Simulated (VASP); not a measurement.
# KHfSnSbO6 (F-43m) in VASP: single point with PBE

Aim: the single point of KHfSnSbO6 with PBE.

All numbers are computed with VASP 6.6.1; they aren't measurements. Logs are shortened: lines on timing, memory, paths and dates and some standing lists are left out, and cuts for length are marked.

## (1) The structure

Symmetry: F-43m, No. 216, cubic system. Conventional cell: a = 8.154 Å, b = 8.154 Å, c = 8.154 Å, α = 90.00°, β = 90.00°, γ = 90.00°. K (site symmetry -43m) is surrounded by 12 O at 2.88 Å. Around Hf (site symmetry -43m) lie 6 O at 2.08 Å. Sn (site symmetry -43m) is surrounded by 12 O at 2.88 Å. Around Sb (site symmetry -43m) lie 6 O at 2.00 Å. Around O (site symmetry 2mm) lie 1 Sb at 2.00 Å and 1 Hf at 2.08 Å.

The cell comes from a database or a generator and needn't be the stable form of this composition.

## (2) Single point, PBE

INCAR

```
SYSTEM = KHfSnSbO6
ALGO     = Normal         ! electronic algorithm
EDIFF    = 1E-6           ! SCF threshold, eV
ENCUT    = 520            ! plane-wave cutoff, eV
GGA      = PE             ! functional
ISIF     = 2              ! what is computed and relaxed
ISMEAR   = 0              ! smearing method
LASPH    = .True.         ! aspherical terms in the spheres
LCHARG   = .False.        ! write CHGCAR
LREAL    = .False.        ! projectors in reciprocal space
LWAVE    = .False.        ! write WAVECAR
NBANDS   = 48             ! bands
NELM     = 80             ! most SCF steps
PREC     = Accurate       ! precision mode
SIGMA    = 0.01           ! smearing width, eV
```

KPOINTS

```
k-points
0
Gamma
  4 4 4
  0 0 0
```

POSCAR

```
KHfSnSbO6
1.0
    0.0000000000      4.0770630000      4.0770630000
    4.0770630000      0.0000000000      4.0770630000
    4.0770630000      4.0770630000      0.0000000000
K Hf Sn Sb O
1 1 1 1 6
Direct
    0.7500000000      0.7500000000      0.7500000000
    0.0000000000      0.0000000000      0.0000000000
    0.2500000000      0.2500000000      0.2500000000
    0.5000000000      0.5000000000      0.5000000000
    0.7454430000      0.2545570000      0.2545570000
    0.2545570000      0.7454430000      0.7454430000
    0.7454430000      0.7454430000      0.2545570000
    0.2545570000      0.2545570000      0.7454430000
    0.2545570000      0.7454430000      0.2545570000
    0.7454430000      0.2545570000      0.7454430000
```

Potentials or basis: VASP PAW PBE potentials, release 64 (K_sv, Hf_pv, Sn_d, Sb, O).

Run with:

```sh
cat potpaw_PBE.64/K_sv/POTCAR potpaw_PBE.64/Hf_pv/POTCAR potpaw_PBE.64/Sn_d/POTCAR potpaw_PBE.64/Sb/POTCAR potpaw_PBE.64/O/POTCAR > POTCAR
mpirun -np 1 vasp_std > vasp.out
```

OUTCAR:

```text
SYSTEM = KHfSnSbO6
   EDIFF = 1E-6
   ENCUT = 520
   GGA = PE
   ISIF = 2
   ISMEAR = 0
   LASPH = .True.
   LREAL = .False.
   NELM = 80
   PREC = Accurate

 ion  position               nearest neighbor table
   1  0.750  0.750  0.750-   6 2.88   8 2.88   9 2.88   5 2.88   8 2.88  10 2.88   5 2.88   7 2.88
                             9 2.88   6 2.88   7 2.88  10 2.88   4 3.53   2 3.53   4 3.53   4 3.53
   2  0.000  0.000  0.000-   5 2.08   6 2.08   7 2.08   8 2.08   9 2.08  10 2.08   1 3.53   3 3.53
                             1 3.53   1 3.53   1 3.53   3 3.53   3 3.53   3 3.53
   3  0.250  0.250  0.250-   2 3.53   4 3.53   2 3.53   2 3.53   2 3.53   4 3.53   4 3.53   4 3.53

   4  0.500  0.500  0.500-   5 2.00   6 2.00   7 2.00   8 2.00   9 2.00  10 2.00   1 3.53   3 3.53
                             3 3.53   3 3.53   3 3.53   1 3.53   1 3.53   1 3.53
   5  0.745  0.255  0.255-   4 2.00   2 2.08   1 2.88   1 2.88
   6  0.255  0.745  0.745-   4 2.00   2 2.08   1 2.88   1 2.88
   7  0.745  0.745  0.255-   4 2.00   2 2.08   1 2.88   1 2.88
   8  0.255  0.255  0.745-   4 2.00   2 2.08   1 2.88   1 2.88
   9  0.255  0.745  0.255-   4 2.00   2 2.08   1 2.88   1 2.88
  10  0.745  0.255  0.745-   4 2.00   2 2.08   1 2.88   1 2.88

  LATTYP: Found a face centered cubic cell.
 ALAT       =     8.1541260000

  Lattice vectors:

 A1 = (   0.0000000000,   4.0770630000,   4.0770630000)
 A2 = (   4.0770630000,   0.0000000000,   4.0770630000)
 A3 = (   4.0770630000,   4.0770630000,   0.0000000000)

Analysis of symmetry for initial positions (statically):
=====================================================================
 Subroutine PRICEL returns:
 Original cell was already a primitive cell.

 Routine SETGRP: Setting up the symmetry group for a
 face centered cubic supercell.

 Subroutine GETGRP returns: Found 24 space group operations
 (whereof 24 operations were pure point group operations)
 out of a pool of 48 trial point group operations.

The static configuration has the point symmetry T_d .

Analysis of symmetry for dynamics (positions and initial velocities):
=====================================================================
 Subroutine PRICEL returns:
 Original cell was already a primitive cell.

 Routine SETGRP: Setting up the symmetry group for a
 face centered cubic supercell.

 Subroutine GETGRP returns: Found 24 space group operations
 (whereof 24 operations were pure point group operations)
 out of a pool of 48 trial point group operations.

The dynamic configuration has the point symmetry T_d .

 Subroutine INISYM returns: Found 24 space group operations
 (whereof 24 operations are pure point group operations),
 and found     1 'primitive' translations

----------------------------------------------------------------------------------------

                                     Primitive cell

  volume of cell :     135.5415

  direct lattice vectors                    reciprocal lattice vectors
     0.000000000  4.077063000  4.077063000    -0.122637300  0.122637300  0.122637300
     4.077063000  0.000000000  4.077063000     0.122637300 -0.122637300  0.122637300
     4.077063000  4.077063000  0.000000000     0.122637300  0.122637300 -0.122637300

  length of vectors
     5.765837789  5.765837789  5.765837789     0.212414035  0.212414035  0.212414035

  position of ions in fractional coordinates (direct lattice)
     0.750000000  0.750000000  0.750000000
     0.000000000  0.000000000  0.000000000
     0.250000000  0.250000000  0.250000000
     0.500000000  0.500000000  0.500000000
     0.745443000  0.254557000  0.254557000
     0.254557000  0.745443000  0.745443000
     0.745443000  0.745443000  0.254557000
     0.254557000  0.254557000  0.745443000
     0.254557000  0.745443000  0.254557000
     0.745443000  0.254557000  0.745443000

  ion indices of the primitive-cell ions
   primitive index   ion index
                 1           1
                 2           2
                 3           3
                 4           4
                 5           5
                 6           6
                 7           7
                 8           8
                 9           9
                10          10

----------------------------------------------------------------------------------------

 KPOINTS: k-points

Automatic generation of k-mesh.
 Grid dimensions read from file:
 generate k-points for:    4    4    4

 Generating k-lattice:

  Cartesian coordinates                     Fractional coordinates (reciprocal lattice)
    -0.030659325  0.030659325  0.030659325     0.250000000  0.000000000  0.000000000
     0.030659325 -0.030659325  0.030659325     0.000000000  0.250000000  0.000000000
     0.030659325  0.030659325 -0.030659325     0.000000000  0.000000000  0.250000000

  Length of vectors
     0.053103509  0.053103509  0.053103509

  Shift w.r.t. Gamma in fractional coordinates (k-lattice)
     0.000000000  0.000000000  0.000000000

 Subroutine IBZKPT returns following result:
 ===========================================

 Found      8 irreducible k-points:

 Following reciprocal coordinates:
            Coordinates               Weight
  0.000000  0.000000  0.000000      1.000000
  0.250000  0.000000  0.000000      8.000000
  0.500000  0.000000  0.000000      4.000000
  0.250000  0.250000  0.000000      6.000000
  0.500000  0.250000  0.000000     24.000000
 -0.250000  0.250000  0.000000     12.000000
  0.500000  0.500000  0.000000      3.000000
 -0.250000  0.500000  0.250000      6.000000
   k-points           NKPTS =      8   k-points in BZ     NKDIM =      8   number of bands    NBANDS=     48
   number of dos      NEDOS =    301   number of ions     NIONS =     10
   total plane-waves  NPLWV = 110592
   dimension x,y,z NGX =    48 NGY =   48 NGZ =   48
   dimension x,y,z NGXF=    96 NGYF=   96 NGZF=   96
   ions per type =               1   1   1   1   6
   NGX,Y,Z   is equivalent  to a cutoff of  13.84, 13.84, 13.84 a.u.
   NGXF,Y,Z  is equivalent  to a cutoff of  27.68, 27.68, 27.68 a.u.
 SYSTEM =  KHfSnSbO6
   PREC   = accura    normal or accurate (medium, high low for compatibility)
   ISTART =      0    job   : 0-new  1-cont  2-samecut
   ICHARG =      2    charge: 1-file 2-atom 10-const
   ISPIN  =      1    spin polarized calculation?
   LNONCOLLINEAR =      F non collinear calculations
   LSORBIT =      F    spin-orbit coupling
   LASPH  =      T    aspherical Exc in radial PAW
   ENCUT  =  520.0 eV  38.22 Ry    6.18 a.u.  10.72 10.72 10.72*2*pi/ulx,y,z
   NELM   =     80;   NELMIN=  2; NELMDL= -5     # of ELM steps
   EDIFF  = 0.1E-05   stopping-criterion for ELM
   LREAL  =      F    real-space projection
   EDIFFG = 0.1E-04   stopping-criterion for IOM
   NSW    =      0    number of steps for IOM
   IBRION =     -1    ionic relax: 0-MD 1-quasi-New 2-CG
   NFREE  =      0    steps in history (QN), initial steepest desc. (CG)
   ISIF   =      2    stress and relaxation
   ISYM   =      2    0-nonsym 1-usesym 2-fastsym
   POTIM  = 0.5000    time-step for ionic-motion
   TEBEG  =    0.0;   TEEND  =   0.0 temperature during run
   PSTRESS=    0.0 pullay stress
   NELECT =      74.0000    total number of electrons
   NUPDOWN=      -1.0000    fix difference up-down
   EMIN   =  10.00;   EMAX   =-10.00  energy-range for DOS
   EFERMI =   0.00;   METHOD = LEGACY
   ISMEAR =     0;   SIGMA  =   0.01  broadening in eV -4-tet -1-fermi 0-gaus
   EFERMI_NEDOS =   21; number of points for ismear=-14 and -15
   IALGO  =     38    algorithm
   IMIX   =      4    mixing-type and parameters
     AMIX     =   0.40;   BMIX     =  1.00
     AMIX_MAG =   1.60;   BMIX_MAG =  1.00
  volume/ion in A,a.u.               =      13.55        91.47
  Fermi-wavevector in a.u.,A,eV,Ry     =   1.338016  2.528484 24.358332  1.790287
  Thomas-Fermi vector in A             =   2.466520
   LORBIT       =      0    0 simple, 1 ext, 2 COOP (PROOUT), +10 PAW based schemes
   GGA     = PE    functional components
   LHFCALC =     F    Hartree Fock is set to
   AEXX    =    0.0000 exact exchange contribution
   IVDW    =     0    specifies the selected vdW correction
   LEPSILON=     F    determine dielectric tensor
   LRPA    =     F    only Hartree local field effects (RPA)
 non-spin polarized calculation
 Gauss-broadening in eV      SIGMA  =   0.01
  energy-cutoff  :      520.00
  volume of cell :      135.54
 maximum number of plane-waves:      3695
 NGX is ok and might be reduce to    48
   NGX = 21   NGY = 21   NGZ = 21

 number of electron      74.0000017 magnetization

 Free energy of the ion-electron system (eV)
  ---------------------------------------------------
  ext. energy  EPLUGINS =         0.00000000
  ---------------------------------------------------
  free energy    TOTEN  =       -69.05530554 eV

  energy without entropy =      -69.05530554  energy(sigma->0) =      -69.05530554

 E-fermi :   4.0147     XC(G=0): -10.7728

 val. band max:        3.9262910156   @ k =  -0.2500   0.5000   0.2500
 cond. band min:       6.7936573867   @ k =   0.5000   0.5000   0.0000
 fundamental gap:      2.8673663711
 Fermi energy:         4.0147210366

 k-point     1 :       0.0000    0.0000    0.0000
  band No.  band energies     occupation
      1     -25.4520      2.00000
      2     -25.4520      2.00000
      3     -25.4520      2.00000
      4     -23.3276      2.00000
      5     -16.5392      2.00000
      6     -16.5392      2.00000
[... 40 lines left out ...]
     47      11.7744      0.00000
     48      12.2328      0.00000

 k-point     2 :       0.2500    0.0000    0.0000
  band No.  band energies     occupation
      1     -25.4534      2.00000
      2     -25.4518      2.00000
      3     -25.4518      2.00000
      4     -23.3255      2.00000
      5     -16.5390      2.00000
      6     -16.5376      2.00000
[... 298 lines left out ...]
 k-point     8 :      -0.2500    0.5000    0.2500
  band No.  band energies     occupation
      1     -25.4539      2.00000
      2     -25.4528      2.00000
      3     -25.4524      2.00000
      4     -23.3221      2.00000
      5     -16.5401      2.00000
      6     -16.5360      2.00000
[... 40 lines left out ...]
     47      13.5661      0.00000
     48      14.2126      0.00000

------------------------ aborting loop because EDIFF is reached ----------------------------------------

  FORCE on cell =-STRESS in cart. coord.  units (eV):
  Direction    XX          YY          ZZ          XY          YZ          ZX
  --------------------------------------------------------------------------------------
  -------------------------------------------------------------------------------------
  Total       -0.0652257     -0.0652257     -0.0652257      0.0000000      0.0000000      0.0000000
  in kB       -0.7710044     -0.7710044     -0.7710044      0.0000000      0.0000000      0.0000000
  external PRESSURE =      -0.7710044 kB  Pullay stress =       0.0000000 kB

 VOLUME and BASIS-vectors are now :
 -----------------------------------------------------------------------------
  energy-cutoff  :      520.00
  volume of cell :      135.54
      direct lattice vectors                 reciprocal lattice vectors
     0.000000000  4.077063000  4.077063000    -0.122637300  0.122637300  0.122637300
     4.077063000  0.000000000  4.077063000     0.122637300 -0.122637300  0.122637300
     4.077063000  4.077063000  0.000000000     0.122637300  0.122637300 -0.122637300

 POSITION                                       TOTAL-FORCE (eV/Angst)
 -----------------------------------------------------------------------------------
      6.11559      6.11559      6.11559         0.000000      0.000000      0.000000
      0.00000      0.00000      0.00000         0.000000      0.000000      0.000000
      2.03853      2.03853      2.03853         0.000000      0.000000      0.000000
      4.07706      4.07706      4.07706         0.000000      0.000000      0.000000
      2.07569      4.07706      4.07706        -0.031426      0.000000      0.000000
      6.07844      4.07706      4.07706         0.031426      0.000000      0.000000
      4.07706      4.07706      6.07844         0.000000      0.000000      0.031426
      4.07706      4.07706      2.07569         0.000000      0.000000     -0.031426
      4.07706      2.07569      4.07706         0.000000     -0.031426      0.000000
      4.07706      6.07844      4.07706         0.000000      0.031426      0.000000
 -----------------------------------------------------------------------------------
    total drift:                                0.000000      0.000000     -0.000000

  FREE ENERGIE OF THE ION-ELECTRON SYSTEM (eV)
  ---------------------------------------------------
  free  energy   TOTEN  =       -69.0553055390 eV

  energy  without entropy=      -69.0553055390  energy(sigma->0) =      -69.05530554
```

Wall time 40 s (1 thread of Intel Xeon 6975P-C (Granite Rapids), shared host); peak memory 0.36 GiB.

Results:

```
Free energy            : -69.0553 eV
Pressure               : -0.1 GPa
Largest force          : 0.031 eV/Å
Band gap on the k mesh : 2.87 eV, indirect (least direct gap 2.90 eV)
```

Forces on the atoms (eV/Å):
```
K    0.000  0.000  0.000
Hf   0.000  0.000  0.000
Sn   0.000  0.000  0.000
Sb   0.000  0.000  0.000
O   -0.031  0.000  0.000
O    0.031  0.000  0.000
O    0.000  0.000  0.031
O    0.000  0.000 -0.031
O    0.000 -0.031  0.000
O    0.000  0.031  0.000
```

Levels at points of the mesh, in eV from the valence-band top:
```
           k point  band 35  band 36  band 37  band 38  band 39  band 40
(0.00, 0.00, 0.00)    -0.04    -0.04    -0.04     3.43     5.27     5.27
(0.50, 0.00, 0.00)    -0.64    -0.63    -0.45     2.96     5.01     5.26
(0.50, 0.50, 0.00)    -1.06    -0.07    -0.03     2.87     3.48     4.69
```

Caveat: spin-orbit coupling is left out, which moves the levels of the heavy elements. A k mesh can miss the band edges.
